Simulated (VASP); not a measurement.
# Mg2Zn (P-6m2) in VASP: further runs, part 2 of 2

VASP 6.6.1. The steps go on from the part before.

## (4) Single point, LDA

Input file INCAR:

```
SYSTEM = Mg2Zn
ALGO = Normal
EDIFF = 1E-6
ENCUT = 520
GGA = CA
ISIF = 2
ISMEAR = 1
LASPH = .True.
LCHARG = .True.
LELF = .True.
LREAL = .False.
LVHAR = .True.
LWAVE = .False.
NBANDS = 25
NELM = 100
PREC = Accurate
SIGMA = 0.1
```

Input file KPOINTS:

```
k-points
0
Gamma
  8 8 2
  0 0 0
```

Input file POSCAR:

```
Mg2Zn
1.0
    3.0926120000      0.0000000000      0.0000000000
   -1.5463060000      2.6782805560      0.0000000000
    0.0000000000      0.0000000000     14.5824680000
Mg Zn
4 2
Direct
    0.0000000000      0.0000000000      0.5000000000
    0.6666666667      0.3333333333      0.3167920000
    0.6666666667      0.3333333333      0.0000000000
    0.6666666667      0.3333333333      0.6832080000
    0.0000000000      0.0000000000      0.1586160000
    0.0000000000      0.0000000000      0.8413840000
```

Potentials or basis: VASP PAW LDA potentials, release 64 (Mg, Zn).

Run with:

```
$ cat potpaw_LDA.64/Mg/POTCAR potpaw_LDA.64/Zn/POTCAR > POTCAR
$ mpirun -np 1 vasp_std > vasp.out
```

OUTCAR:

```text
SYSTEM = Mg2Zn
   EDIFF = 1E-6
   ENCUT = 520
   GGA = CA
   ISIF = 2
   ISMEAR = 1
   LASPH = .True.
   LREAL = .False.
   NELM = 100
   PREC = Accurate

 ion  position               nearest neighbor table
   1  0.000  0.000  0.500-   2 3.21   4 3.21   2 3.21   4 3.21   2 3.21   4 3.21
   2  0.667  0.333  0.317-   5 2.92   5 2.92   5 2.92   1 3.21   1 3.21   1 3.21
   3  0.667  0.333  0.000-   5 2.92   6 2.92   5 2.92   6 2.92   5 2.92   6 2.92
   4  0.667  0.333  0.683-   6 2.92   6 2.92   6 2.92   1 3.21   1 3.21   1 3.21
   5  0.000  0.000  0.159-   2 2.92   2 2.92   2 2.92   3 2.92   3 2.92   3 2.92
   6  0.000  0.000  0.841-   4 2.92   4 2.92   4 2.92   3 2.92   3 2.92   3 2.92

  LATTYP: Found a hexagonal cell.
 ALAT       =     3.0926120000
 C/A-ratio  =     4.7152594635

  Lattice vectors:

 A1 = (   3.0926120000,   0.0000000000,   0.0000000000)
 A2 = (  -1.5463060000,   2.6782805560,   0.0000000000)
 A3 = (   0.0000000000,   0.0000000000,  14.5824680000)

Analysis of symmetry for initial positions (statically):
=====================================================================
 Subroutine PRICEL returns:
 Original cell was already a primitive cell.

 Routine SETGRP: Setting up the symmetry group for a
 hexagonal supercell.

 Subroutine GETGRP returns: Found 12 space group operations
 (whereof 12 operations were pure point group operations)
 out of a pool of 24 trial point group operations.

The static configuration has the point symmetry D_3h.

Analysis of symmetry for dynamics (positions and initial velocities):
=====================================================================
 Subroutine PRICEL returns:
 Original cell was already a primitive cell.

 Routine SETGRP: Setting up the symmetry group for a
 hexagonal supercell.

 Subroutine GETGRP returns: Found 12 space group operations
 (whereof 12 operations were pure point group operations)
 out of a pool of 24 trial point group operations.

The dynamic configuration has the point symmetry D_3h.

 Subroutine INISYM returns: Found 12 space group operations
 (whereof 12 operations are pure point group operations),
 and found     1 'primitive' translations

----------------------------------------------------------------------------------------

                                     Primitive cell

  volume of cell :     120.7849

  direct lattice vectors                    reciprocal lattice vectors
     3.092612000  0.000000000  0.000000000     0.323351264  0.186686939  0.000000000
    -1.546306000  2.678280556  0.000000000     0.000000000  0.373373879  0.000000000
     0.000000000  0.000000000 14.582468000     0.000000000  0.000000000  0.068575498

  length of vectors
     3.092612000  3.092612000 14.582468000     0.373373879  0.373373879  0.068575498

  position of ions in fractional coordinates (direct lattice)
     0.000000000  0.000000000  0.500000000
     0.666666667  0.333333333  0.316792000
     0.666666667  0.333333333  0.000000000
     0.666666667  0.333333333  0.683208000
     0.000000000  0.000000000  0.158616000
     0.000000000  0.000000000  0.841384000

  ion indices of the primitive-cell ions
   primitive index   ion index
                 1           1
                 2           2
                 3           3
                 4           4
                 5           5
                 6           6
[... 30 lines left out ...]
  0.125000  0.000000  0.000000      6.000000
  0.250000  0.000000  0.000000      6.000000
  0.375000  0.000000  0.000000      6.000000
  0.500000  0.000000  0.000000      3.000000
  0.125000  0.125000  0.000000      6.000000
[... 12 lines left out ...]
  0.250000  0.250000  0.500000      6.000000
  0.375000  0.250000  0.500000      6.000000
   k-points           NKPTS =     20   k-points in BZ     NKDIM =     20   number of bands    NBANDS=     25
   number of dos      NEDOS =    301   number of ions     NIONS =      6
   total plane-waves  NPLWV =  62208
   dimension x,y,z NGX =    24 NGY =   24 NGZ =  108
   dimension x,y,z NGXF=    48 NGYF=   48 NGZF=  216
   ions per type =               4   2
   NGX,Y,Z   is equivalent  to a cutoff of  12.90, 12.90, 12.31 a.u.
   NGXF,Y,Z  is equivalent  to a cutoff of  25.80, 25.80, 24.62 a.u.
 SYSTEM =  Mg2Zn
   PREC   = accura    normal or accurate (medium, high low for compatibility)
   ISTART =      0    job   : 0-new  1-cont  2-samecut
   ICHARG =      2    charge: 1-file 2-atom 10-const
   ISPIN  =      1    spin polarized calculation?
   LNONCOLLINEAR =      F non collinear calculations
   LSORBIT =      F    spin-orbit coupling
   LASPH  =      T    aspherical Exc in radial PAW
   ENCUT  =  520.0 eV  38.22 Ry    6.18 a.u.   5.75  5.75 27.11*2*pi/ulx,y,z
   NELM   =    100;   NELMIN=  2; NELMDL= -5     # of ELM steps
   EDIFF  = 0.1E-05   stopping-criterion for ELM
   LREAL  =      F    real-space projection
   EDIFFG = 0.1E-04   stopping-criterion for IOM
   NSW    =      0    number of steps for IOM
   IBRION =     -1    ionic relax: 0-MD 1-quasi-New 2-CG
   NFREE  =      0    steps in history (QN), initial steepest desc. (CG)
   ISIF   =      2    stress and relaxation
   ISYM   =      2    0-nonsym 1-usesym 2-fastsym
   POTIM  = 0.5000    time-step for ionic-motion
   TEBEG  =    0.0;   TEEND  =   0.0 temperature during run
   PSTRESS=    0.0 pullay stress
   NELECT =      32.0000    total number of electrons
   NUPDOWN=      -1.0000    fix difference up-down
   EMIN   =  10.00;   EMAX   =-10.00  energy-range for DOS
   EFERMI =   0.00;   METHOD = LEGACY
   ISMEAR =     1;   SIGMA  =   0.10  broadening in eV -4-tet -1-fermi 0-gaus
   EFERMI_NEDOS =   21; number of points for ismear=-14 and -15
   IALGO  =     38    algorithm
   IMIX   =      4    mixing-type and parameters
     AMIX     =   0.40;   BMIX     =  1.00
     AMIX_MAG =   1.60;   BMIX_MAG =  1.00
  volume/ion in A,a.u.               =      20.13       135.85
  Fermi-wavevector in a.u.,A,eV,Ry     =   1.051447  1.986946 15.041790  1.105540
  Thomas-Fermi vector in A             =   2.186490
   LORBIT       =      0    0 simple, 1 ext, 2 COOP (PROOUT), +10 PAW based schemes
   GGA     = CA    functional components
   LHFCALC =     F    Hartree Fock is set to
   AEXX    =    0.0000 exact exchange contribution
   IVDW    =     0    specifies the selected vdW correction
   LEPSILON=     F    determine dielectric tensor
   LRPA    =     F    only Hartree local field effects (RPA)
 non-spin polarized calculation
 Methfessel and Paxton  Order N= 1 SIGMA  =   0.10
  energy-cutoff  :      520.00
  volume of cell :      120.78
 maximum number of plane-waves:      3276
 NGX is ok and might be reduce to    24
   NGX = 11   NGY = 11   NGZ = 55

 number of electron      32.0000010 magnetization

 Free energy of the ion-electron system (eV)
  ---------------------------------------------------
  ext. energy  EPLUGINS =         0.00000000
  ---------------------------------------------------
  free energy    TOTEN  =       -11.05609322 eV

  energy without entropy =      -11.05687073  energy(sigma->0) =      -11.05635239

 E-fermi :   2.5000     XC(G=0):  -9.5535

 val. band max:        2.4486742551   @ k =   0.3750   0.2500   0.5000
 cond. band min:       2.5956989112   @ k =   0.5000   0.0000   0.5000
 fundamental gap:      0.1470246561
 Fermi energy:         2.5000063850

 k-point     1 :       0.0000    0.0000    0.0000
  band No.  band energies     occupation
      1      -5.6068      2.00000
      2      -5.1586      2.00000
      3      -4.9463      2.00000
      4      -4.7679      2.00000
      5      -4.7204      2.00000
      6      -4.7204      2.00000
[... 549 lines left out ...]
     24       5.5352      0.00000
     25       5.9355      0.00000

------------------------ aborting loop because EDIFF is reached ----------------------------------------

  FORCE on cell =-STRESS in cart. coord.  units (eV):
  Direction    XX          YY          ZZ          XY          YZ          ZX
  --------------------------------------------------------------------------------------
  -------------------------------------------------------------------------------------
  Total       -2.6878090     -2.6878090     -4.0304472      0.0000000     -0.0000000      0.0000000
  in kB      -35.6530304    -35.6530304    -53.4627490      0.0000000     -0.0000000      0.0000000
  external PRESSURE =     -41.5896032 kB  Pullay stress =       0.0000000 kB

 VOLUME and BASIS-vectors are now :
 -----------------------------------------------------------------------------
  energy-cutoff  :      520.00
  volume of cell :      120.78
      direct lattice vectors                 reciprocal lattice vectors
     3.092612000  0.000000000  0.000000000     0.323351264  0.186686939  0.000000000
    -1.546306000  2.678280556  0.000000000     0.000000000  0.373373879  0.000000000
     0.000000000  0.000000000 14.582468000     0.000000000  0.000000000  0.068575498

 POSITION                                       TOTAL-FORCE (eV/Angst)
 -----------------------------------------------------------------------------------
      0.00000      0.00000      7.29123         0.000000      0.000000     -0.000000
      1.54631      0.89276      4.61961         0.000000      0.000000     -0.198609
      1.54631      0.89276      0.00000         0.000000      0.000000     -0.000000
      1.54631      0.89276      9.96286         0.000000      0.000000      0.198609
      0.00000      0.00000      2.31301        -0.000000     -0.000000      0.016842
      0.00000      0.00000     12.26946         0.000000     -0.000000     -0.016842
 -----------------------------------------------------------------------------------
    total drift:                                0.000000     -0.000000      0.000000

  FREE ENERGIE OF THE ION-ELECTRON SYSTEM (eV)
  ---------------------------------------------------
  free  energy   TOTEN  =       -11.0560932236 eV

  energy  without entropy=      -11.0568707305  energy(sigma->0) =      -11.05635239
```

It took 56 s on 1 thread of AMD EPYC 7R13 (Zen 3), shared host; peak memory 0.19 GiB.

Results:

- Free energy: -11.0561 eV
- Pressure: -4.2 GPa
- Largest force: 0.199 eV/Å
- Band gap on the k mesh: zero (bands 16 and 17 overlap by 1.81 eV)

Forces on the atoms (eV/Å):
```
Mg   0.000  0.000  0.000
Mg   0.000  0.000 -0.199
Mg   0.000  0.000  0.000
Mg   0.000  0.000  0.199
Zn   0.000  0.000  0.017
Zn   0.000  0.000 -0.017
```

Levels at points of the mesh, in eV from the Fermi level:
| k point | band 14 | band 15 | band 16 | band 17 | band 18 | band 19 |
| --- | --- | --- | --- | --- | --- | --- |
| (0.00, 0.00, 0.00) | -4.81 | -4.78 | -1.64 | -0.99 | 3.38 | 3.53 |
| (0.50, 0.00, 0.00) | -1.89 | -1.64 | -1.47 | -0.07 | 0.11 | 0.63 |
| (0.00, 0.00, 0.50) | -5.81 | -3.28 | -3.21 | 0.69 | 1.19 | 5.84 |
| (0.50, 0.00, 0.50) | -2.08 | -1.23 | -1.22 | -0.96 | 0.10 | 1.45 |

Caveat: the cell stands under tension.

## (5) The runs side by side

```csv
level,potentials or basis,gap on the mesh (eV),pressure (GPa),largest force (eV/Å)
PBEsol,"VASP PAW PBE potentials, release 64 (Mg, Zn)",none,-1.8,0.12
BLYP,"VASP PAW PBE potentials, release 64 (Mg, Zn)",none,1.3,0.04
LDA,"VASP PAW LDA potentials, release 64 (Mg, Zn)",none,-4.2,0.20
```

Alike in all rows: task single point; no spin polarisation; cell as given; k mesh 8 × 8 × 2; cutoff (eV) 520; smearing methfessel-paxton 0.1 eV.

Caveats: the PAW data sets were made with another functional, which shifts forces and pressure a little (at least some runs); the cell stands under tension (at least some runs).

Absolute energies hang on the potentials; compare differences alone.

The gap in the log of VASP goes by the Fermi energy; the results here count the filled bands.